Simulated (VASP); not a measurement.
# Ca8H7Br8 (a cell with a defect) in VASP: a series of runs, part 2 of 2

VASP 6.6.1.

### Step 3. Single point, PBE

File INCAR:

```
SYSTEM = Ca8H7Br8
PREC = Accurate
ENCUT = 520
EDIFF = 1E-7
ISMEAR = -1
SIGMA = 0.05
LREAL = Auto
LASPH = .True.
NELM = 100
ALGO = Fast
ISIF = 2
LWAVE = .False.
LCHARG = .True.
GGA = PE
LELF = .True.
LVHAR = .True.
NBANDS = 88
```

File KPOINTS:

```
Automatic mesh
0
Gamma
  2 2 2
  0 0 0
```

File POSCAR:

```
Ca8H7Br8
1.0
    7.7928500000      0.0000000000      0.0000000000
    0.0000000000      7.7928500000      0.0000000000
    0.0000000000      0.0000000000      7.9897920000
Ca H Br
8 7 8
Direct
    0.0034811398      0.2521515235      0.1657610111
    0.2542122587      0.0073910059      0.8161784437
   -0.0067860924      0.7463984293      0.1833853747
    0.2453216731      0.5039619651      0.8397717988
    0.4985781838      0.2480214556      0.1530830840
    0.7484319601     -0.0028695535      0.8337882889
    0.4966514176      0.7553024888      0.1598551001
    0.7525547136      0.5020239065      0.8465373066
    0.1904975715     -0.1898155360     -0.0001916195
    0.2470959918      0.2489073959     -0.0050456883
    0.0034736970      0.5003410819      0.0042242652
    0.5002498444     -0.0028843106     -0.0046324110
    0.7555760729      0.2449984280     -0.0002051368
    0.4949694913      0.5056553122     -0.0001913692
    0.7517026505      0.7535385642      0.0046585693
   -0.0014741718      0.2526159236      0.6748438508
    0.2548424517      0.0057824801      0.3354893344
   -0.0050980065      0.7458314994      0.6641632223
    0.2545908108      0.5009941164      0.3221101375
    0.5059484014      0.2581494575      0.6759739177
    0.7480627755      0.0020870413      0.3247968157
    0.4996586615      0.7459967791      0.6774386617
    0.7424441636      0.4946608750      0.3236235687
```

Potentials or basis: VASP PAW PBE potentials, release 64 (Ca_sv, H, Br).

Started as:

```bash
cat potpaw_PBE.64/Ca_sv/POTCAR potpaw_PBE.64/H/POTCAR potpaw_PBE.64/Br/POTCAR > POTCAR
mpirun -np 1 vasp_std > vasp.out
```

OUTCAR:

```text
SYSTEM = Ca8H7Br8
   PREC = Accurate
   ENCUT = 520
   EDIFF = 1E-7
   ISMEAR = -1
   LREAL = Auto
   LASPH = .True.
   NELM = 100
   ISIF = 2
   GGA = PE

 ion  position               nearest neighbor table
   1  0.003  0.252  0.166-
   2  0.254  0.007  0.816-  16 2.98
   3  0.993  0.746  0.183-  21 2.98
   4  0.245  0.504  0.840-
   5  0.499  0.248  0.153-
   6  0.748  0.997  0.834-
   7  0.497  0.755  0.160-
   8  0.753  0.502  0.847-
   9  0.190  0.810  1.000-
  10  0.247  0.249  0.995-
  11  0.003  0.500  0.004-
  12  0.500  0.997  0.995-
  13  0.756  0.245  1.000-
  14  0.495  0.506  1.000-
  15  0.752  0.754  0.005-
  16  0.999  0.253  0.675-   2 2.98
  17  0.255  0.006  0.335-
  18  0.995  0.746  0.664-
  19  0.255  0.501  0.322-
  20  0.506  0.258  0.676-
  21  0.748  0.002  0.325-   3 2.98
  22  0.500  0.746  0.677-
  23  0.742  0.495  0.324-

  LATTYP: Found a simple tetragonal cell.
 ALAT       =     7.7928500000
 C/A-ratio  =     1.0252721405

  Lattice vectors:

 A1 = (   7.7928500000,   0.0000000000,   0.0000000000)
 A2 = (   0.0000000000,   7.7928500000,   0.0000000000)
 A3 = (   0.0000000000,   0.0000000000,   7.9897920000)

Analysis of symmetry for initial positions (statically):
=====================================================================
 Subroutine PRICEL returns:
 Original cell was already a primitive cell.

 Routine SETGRP: Setting up the symmetry group for a
 simple tetragonal supercell.

 Subroutine GETGRP returns: Found  1 space group operations
 (whereof  1 operations were pure point group operations)
[... 157 lines left out ...]
   EFERMI_NEDOS =   21; number of points for ismear=-14 and -15
   IALGO  =     68    algorithm
   IMIX   =      4    mixing-type and parameters
     AMIX     =   0.40;   BMIX     =  1.00
     AMIX_MAG =   1.60;   BMIX_MAG =  1.00
  volume/ion in A,a.u.               =      21.10       142.36
  Fermi-wavevector in a.u.,A,eV,Ry     =   1.089459  2.058779 16.149033  1.186920
  Thomas-Fermi vector in A             =   2.225662
   LORBIT       =      0    0 simple, 1 ext, 2 COOP (PROOUT), +10 PAW based schemes
   GGA     = PE    functional components
   LHFCALC =     F    Hartree Fock is set to
   AEXX    =    0.0000 exact exchange contribution
   IVDW    =     0    specifies the selected vdW correction
   LEPSILON=     F    determine dielectric tensor
   LRPA    =     F    only Hartree local field effects (RPA)
 non-spin polarized calculation
 RMM-DIIS sequential band-by-band and
  energy-cutoff  :      520.00
  volume of cell :      485.21
 maximum number of plane-waves:     13096
 NGX is ok and might be reduce to    60
   NGX = 29   NGY = 29   NGZ = 29

 number of electron     142.9999986 magnetization

 Free energy of the ion-electron system (eV)
  ---------------------------------------------------
  ext. energy  EPLUGINS =         0.00000000
  ---------------------------------------------------
  free energy    TOTEN  =       -82.37210248 eV

  energy without entropy =      -82.32328195  energy(sigma->0) =      -82.34769221

 E-fermi :   4.1620     XC(G=0):  -8.7514

 val. band max:        4.1459571608   @ k =   0.0000   0.5000   0.0000
 cond. band min:       4.1864433690   @ k =   0.5000   0.0000   0.5000
 fundamental gap:      0.0404862082
 Fermi energy:         4.1619906660

 k-point     1 :       0.0000    0.0000    0.0000
  band No.  band energies     occupation
      1     -38.3592      2.00000
      2     -38.3550      2.00000
      3     -38.2107      2.00000
      4     -38.2057      2.00000
      5     -38.1579      2.00000
      6     -38.1554      2.00000
[... 677 lines left out ...]
     82       6.1968      0.00000
     83       6.2703      0.00000
 [bands above 83 left out]

------------------------ aborting loop because EDIFF is reached ----------------------------------------

  FORCE on cell =-STRESS in cart. coord.  units (eV):
  Direction    XX          YY          ZZ          XY          YZ          ZX
  --------------------------------------------------------------------------------------
  -------------------------------------------------------------------------------------
  Total       -0.7644669     -0.7533783      1.5382638      0.6008170      0.1443491      0.1414374
  in kB       -2.5243013     -2.4876860      5.0794101      1.9839224      0.4766467      0.4670321
  external PRESSURE =       0.0224743 kB  Pullay stress =       0.0000000 kB

 VOLUME and BASIS-vectors are now :
 -----------------------------------------------------------------------------
  energy-cutoff  :      520.00
  volume of cell :      485.21
      direct lattice vectors                 reciprocal lattice vectors
     7.792850000  0.000000000  0.000000000     0.128322757  0.000000000  0.000000000
     0.000000000  7.792850000  0.000000000     0.000000000  0.128322757  0.000000000
     0.000000000  0.000000000  7.989792000     0.000000000  0.000000000  0.125159704

 POSITION                                       TOTAL-FORCE (eV/Angst)
 -----------------------------------------------------------------------------------
      0.02713      1.96498      1.32440        -0.062051      0.039568     -0.029867
      1.98104      0.05760      6.52110        -0.034979      0.021195      0.077312
      7.73997      5.81657      1.46521        -0.020996      0.035704     -0.077324
      1.91176      3.92730      6.70960        -0.044657      0.050493      0.069359
      3.88534      1.93279      1.22310         0.016775      0.022881     -0.047772
      5.83242      7.77049      6.66180        -0.039046      0.062481      0.030546
[... 15 lines left out ...]
      3.89377      5.81344      5.41259        -0.047860      0.018599      0.002269
      5.78576      3.85482      2.58569        -0.002205      0.036749     -0.036979
 -----------------------------------------------------------------------------------
    total drift:                                0.005862     -0.011996      0.000738

  FREE ENERGIE OF THE ION-ELECTRON SYSTEM (eV)
  ---------------------------------------------------
  free  energy   TOTEN  =       -82.3721024789 eV

  energy  without entropy=      -82.3232819476  energy(sigma->0) =      -82.34769221
```

OSZICAR:

```text
N       E                     dE             d eps       ncg     rms          rms(c)
DAV:   1     0.139815965212E+04    0.13982E+04   -0.66274E+04  1416   0.149E+03
DAV:   2     0.502277235129E+02   -0.13479E+04   -0.13113E+04  1600   0.418E+02
DAV:   3    -0.776347160282E+02   -0.12786E+03   -0.12676E+03  1848   0.107E+02
[... 21 lines left out ...]
RMM:  25    -0.823721017656E+02   -0.42205E-06   -0.41138E-06  1945   0.446E-03    0.141E-03
RMM:  26    -0.823721021827E+02   -0.41719E-06   -0.22915E-06  1724   0.367E-03    0.140E-03
RMM:  27    -0.823721022536E+02   -0.70822E-07   -0.15886E-06  1827   0.329E-03    0.163E-03
RMM:  28    -0.823721024458E+02   -0.19227E-06   -0.12575E-06  1867   0.292E-03    0.844E-04
RMM:  29    -0.823721024789E+02   -0.33042E-07   -0.50752E-07  1426   0.234E-03
   1 F= -.82372102E+02 E0= -.82347692E+02  d E =-.488205E-01
```

stdout:

```text
POSCAR found type information on POSCAR CaH Br
 POSCAR found :  3 types and      23 ions
[... 42 lines left out ...]
 num prob  num prob  num prob  num prob  num prob  num prob  num prob  num prob  num prob  num prob  num prob  num prob  num prob  num prob  num prob  num prob  num prob  num prob  num prob  num prob  num prob  num prob  num prob  num prob  num prob  num prob  num prob  num prob  num prob  num prob  num prob  num prob  num prob  num prob  num prob  num prob  num prob  num prob  num prob  num prob  num prob  num prob  num prob  num prob  num prob  num prob  num prob  num prob  num prob  num prob  num prob  num prob  num prob  num prob  num prob  num prob  num prob  num prob  num prob  num prob WARNING in EDDRMM: call to ZHEGV failed, returncode =   6  3     10
 num prob  num prob  num prob  num p
```

Run time: 14 min. Hardware: 1 thread of Intel Xeon 6975P-C (Granite Rapids), shared host; peak memory 0.6 GiB.

What came out:

| Quantity | Value |
| --- | --- |
| Free energy | -82.3721 eV |
| Pressure | 0.0 GPa |
| Largest force | 0.755 eV/Å |
| Band gap on the k mesh | none (metal or under the smearing width) |

Forces on the atoms (eV/Å):
```
Ca  -0.062  0.040 -0.030
Ca  -0.035  0.021  0.077
Ca  -0.021  0.036 -0.077
Ca  -0.045  0.050  0.069
Ca   0.017  0.023 -0.048
Ca  -0.039  0.062  0.031
Ca  -0.050  0.045 -0.070
Ca  -0.022 -0.016  0.048
H    0.533 -0.534  0.001
H    0.002 -0.012  0.022
H   -0.053  0.046  0.011
H   -0.045  0.053 -0.011
H   -0.025  0.025  0.000
H   -0.018  0.018  0.000
H    0.012 -0.002 -0.023
Br   0.002  0.007 -0.018
Br  -0.036 -0.002 -0.013
Br   0.000  0.037  0.013
Br  -0.019  0.048 -0.005
Br  -0.036  0.001  0.037
Br  -0.010 -0.004  0.020
Br  -0.048  0.019  0.002
Br  -0.002  0.037 -0.037
```

Levels at points of the mesh, in eV from the Fermi level:
| k point | band 69 | band 70 | band 71 | band 72 | band 73 | band 74 |
| --- | --- | --- | --- | --- | --- | --- |
| (0.00, 0.00, 0.00) | -3.62 | -3.57 | -3.45 | -0.12 | 0.73 | 0.74 |
| (0.50, 0.00, 0.00) | -3.75 | -3.66 | -3.52 | -0.02 | 1.03 | 1.07 |
| (0.00, 0.50, 0.00) | -3.75 | -3.66 | -3.52 | -0.02 | 1.03 | 1.07 |
| (0.50, 0.50, 0.00) | -3.78 | -3.75 | -3.55 | 0.06 | 1.21 | 1.25 |
| (0.00, 0.00, 0.50) | -3.89 | -3.68 | -3.28 | -0.12 | 0.63 | 1.00 |
| (0.50, 0.00, 0.50) | -3.70 | -3.51 | -3.47 | 0.02 | 1.31 | 1.33 |
| (0.00, 0.50, 0.50) | -3.70 | -3.51 | -3.47 | 0.02 | 1.31 | 1.33 |
| (0.50, 0.50, 0.50) | -3.76 | -3.70 | -3.52 | 0.18 | 1.29 | 1.31 |

Caveat: the k mesh is coarse (spacing up to 0.40 Å⁻¹), so the values aren't converged; an odd number of electrons without spin polarisation forces a metal; a magnetic or distorted state may lie lower.

### Step 4. Single point, PBE

File INCAR:

```
SYSTEM = Ca8H7Br8
ALGO = Fast
EDIFF = 1E-6
ENCUT = 520
GGA = PE
ISIF = 2
ISMEAR = -1
LASPH = .TRUE.
LCHARG = .FALSE.
LREAL = Auto
LWAVE = .FALSE.
NBANDS = 88
NELM = 100
PREC = Accurate
SIGMA = 0.05
```

File KPOINTS:

```
k-points
0
G
  2 2 2
  0 0 0
```

File POSCAR:

```
Ca8H7Br8
1.0
    7.7928500000      0.0000000000      0.0000000000
    0.0000000000      7.7928500000      0.0000000000
    0.0000000000      0.0000000000      7.9897920000
Ca H Br
8 7 8
Direct
   -0.0001533457      0.2555180711      0.1637632119
    0.2548048532      0.0006903764      0.8359858429
   -0.0002604952      0.7458516461      0.1635499397
    0.2493338124      0.5006491848      0.8428017901
    0.4998861777      0.2502427225      0.1568880642
    0.7449666040      0.0007544095      0.8357486653
    0.4999369935      0.7511010734      0.1570884449
    0.7501938315      0.5006780575      0.8424895166
    0.2484655806     -0.2478597689     -0.0000553206
    0.2483088985      0.2491773870     -0.0002587051
   -0.0004010086      0.5006414855      0.0006905061
    0.5000334922      0.0007610823     -0.0010732445
    0.7514145659      0.2491947105     -0.0001662121
    0.4998551236      0.5006544461     -0.0002013820
    0.7512863715      0.7522114502     -0.0002530729
   -0.0001501376      0.2492831249      0.6788857582
    0.2484053973      0.0007189924      0.3204023334
    0.0001574520      0.7524244660      0.6791444633
    0.2520350064      0.5007044919      0.3233956529
    0.4998338220      0.2529419917      0.6760634069
    0.7515214588      0.0007301565      0.3209188675
    0.4999475160      0.7482316482      0.6760606534
    0.7475383204      0.5007315680      0.3235972851
```

Started as:

```bash
cat potpaw_PBE.64/Ca_sv/POTCAR potpaw_PBE.64/H/POTCAR potpaw_PBE.64/Br/POTCAR > POTCAR
mpirun -np 1 vasp_std > vasp.out
```

Run time: 12 min. Hardware: 1 thread of Intel Xeon 6975P-C (Granite Rapids), shared host; peak memory 0.61 GiB.

It converged, with:

```
Free energy            : -82.6957 eV
Pressure               : 0.2 GPa
Largest force          : 0.032 eV/Å
Band gap on the k mesh : none (metal or under the smearing width)
```

Forces on the atoms (eV/Å):
```
Ca  -0.002 -0.006  0.005
Ca  -0.008  0.000 -0.006
Ca   0.002  0.007  0.008
Ca  -0.004  0.002 -0.013
Ca   0.002 -0.005  0.014
Ca   0.010 -0.001 -0.005
Ca   0.000  0.007  0.010
Ca   0.009  0.000 -0.009
H   -0.008  0.008 -0.002
H   -0.007 -0.007  0.001
H    0.003  0.001  0.008
H   -0.001 -0.002 -0.009
H    0.006 -0.008 -0.001
H    0.000  0.001  0.000
H    0.008  0.008  0.000
Br   0.000  0.011 -0.030
Br   0.009  0.000  0.027
Br  -0.004 -0.015 -0.026
Br   0.006  0.001  0.023
Br   0.001  0.003 -0.019
Br  -0.015  0.000  0.024
Br  -0.002 -0.002 -0.021
Br  -0.004 -0.004  0.020
```

Stress tensor (GPa, compression positive):
```
-0.12  0.00  0.00
 0.00 -0.12  0.00
 0.00  0.00  0.82
```

Levels at points of the mesh, in eV from the Fermi level:
```tsv
k point	band 67	band 68	band 69	band 70	band 71	band 72	band 73	band 74	band 75	band 76
(0.00, 0.00, 0.00)	-3.91	-3.46	-3.44	-3.41	-3.41	-0.08	0.94	0.95	0.95	1.35
(0.50, 0.00, 0.00)	-3.75	-3.69	-3.59	-3.50	-3.45	-0.01	1.23	1.28	1.37	1.41
(0.00, 0.50, 0.00)	-3.75	-3.69	-3.59	-3.50	-3.45	-0.01	1.23	1.28	1.37	1.41
(0.50, 0.50, 0.00)	-3.76	-3.61	-3.59	-3.57	-3.57	0.04	1.45	1.50	1.51	1.55
(0.00, 0.00, 0.50)	-3.98	-3.92	-3.91	-3.58	-3.14	-0.09	0.85	1.20	1.69	1.69
(0.50, 0.00, 0.50)	-3.92	-3.76	-3.55	-3.37	-3.35	0.02	1.54	1.55	1.58	1.58
(0.00, 0.50, 0.50)	-3.92	-3.76	-3.55	-3.37	-3.35	0.02	1.54	1.55	1.58	1.58
(0.50, 0.50, 0.50)	-3.68	-3.57	-3.56	-3.56	-3.55	0.15	1.49	1.54	1.57	1.58
```

Caveat: the k mesh is coarse (spacing up to 0.40 Å⁻¹), so the values aren't converged; an odd number of electrons without spin polarisation forces a metal; a magnetic or distorted state may lie lower.

### Step 5. Single point, PBE

File INCAR:

```
SYSTEM = CaHBr
PREC = Accurate
ENCUT = 520
EDIFF = 1E-6
ISMEAR = -1
SIGMA = 0.1
LREAL = .FALSE.
LASPH = .TRUE.
NELM = 60
ALGO = Normal
ISIF = 2
LWAVE = .FALSE.
LCHARG = .FALSE.
GGA = PE
NBANDS = 27
```

File KPOINTS:

```
Automatic mesh
0
G
  7 7 4
  0 0 0
```

File POSCAR:

```
CaHBr
1.0
    3.8964250000      0.0000000000      0.0000000000
    0.0000000000      3.8964250000      0.0000000000
    0.0000000000      0.0000000000      7.9897920000
Ca H Br
2 2 2
Direct
    0.0000000000      0.5000000000      0.1400000000
    0.5000000000      0.0000000000      0.8600000000
    0.0000000000      0.0000000000      0.0000000000
    0.5000000000      0.5000000000      0.0000000000
    0.0000000000      0.5000000000      0.6700000000
    0.5000000000      0.0000000000      0.3300000000
```

Started as:

```bash
cat potpaw_PBE.64/Ca_sv/POTCAR potpaw_PBE.64/H/POTCAR potpaw_PBE.64/Br/POTCAR > POTCAR
mpirun -np 1 vasp_std > vasp.out
```

Run time: 61 s. Hardware: 1 thread of AMD EPYC 9R45 (Zen 5), shared host; peak memory 0.24 GiB.

The run converged. Its results:

```
Free energy            : -21.7288 eV
Pressure               : 0.3 GPa
Largest force          : 1.078 eV/Å
Band gap on the k mesh : 3.78 eV, indirect (least direct gap 4.02 eV)
```

Forces on the atoms (eV/Å):
```
Ca   0.000  0.000  1.078
Ca   0.000  0.000 -1.078
H    0.000  0.000  0.000
H    0.000  0.000  0.000
Br   0.000  0.000  0.595
Br   0.000  0.000 -0.595
```

Stress tensor (GPa, compression positive):
```
0.14 0.00 0.00
0.00 0.14 0.00
0.00 0.00 0.57
```

Levels at points of the mesh, in eV from the valence-band top:
| k point | band 16 | band 17 | band 18 | band 19 | band 20 | band 21 |
| --- | --- | --- | --- | --- | --- | --- |
| (0.00, 0.00, 0.00) | -0.95 | -0.56 | -0.56 | 4.19 | 4.25 | 4.86 |
| (0.00, 0.00, 0.50) | -0.54 | -0.54 | 0.00 | 4.02 | 4.18 | 4.86 |

Caveat: an odd mesh through Γ misses points on the zone boundary, where band edges often lie; forces of over 1 eV/Å show positions far from the minimum, so gaps and moduli don't describe the material at rest.
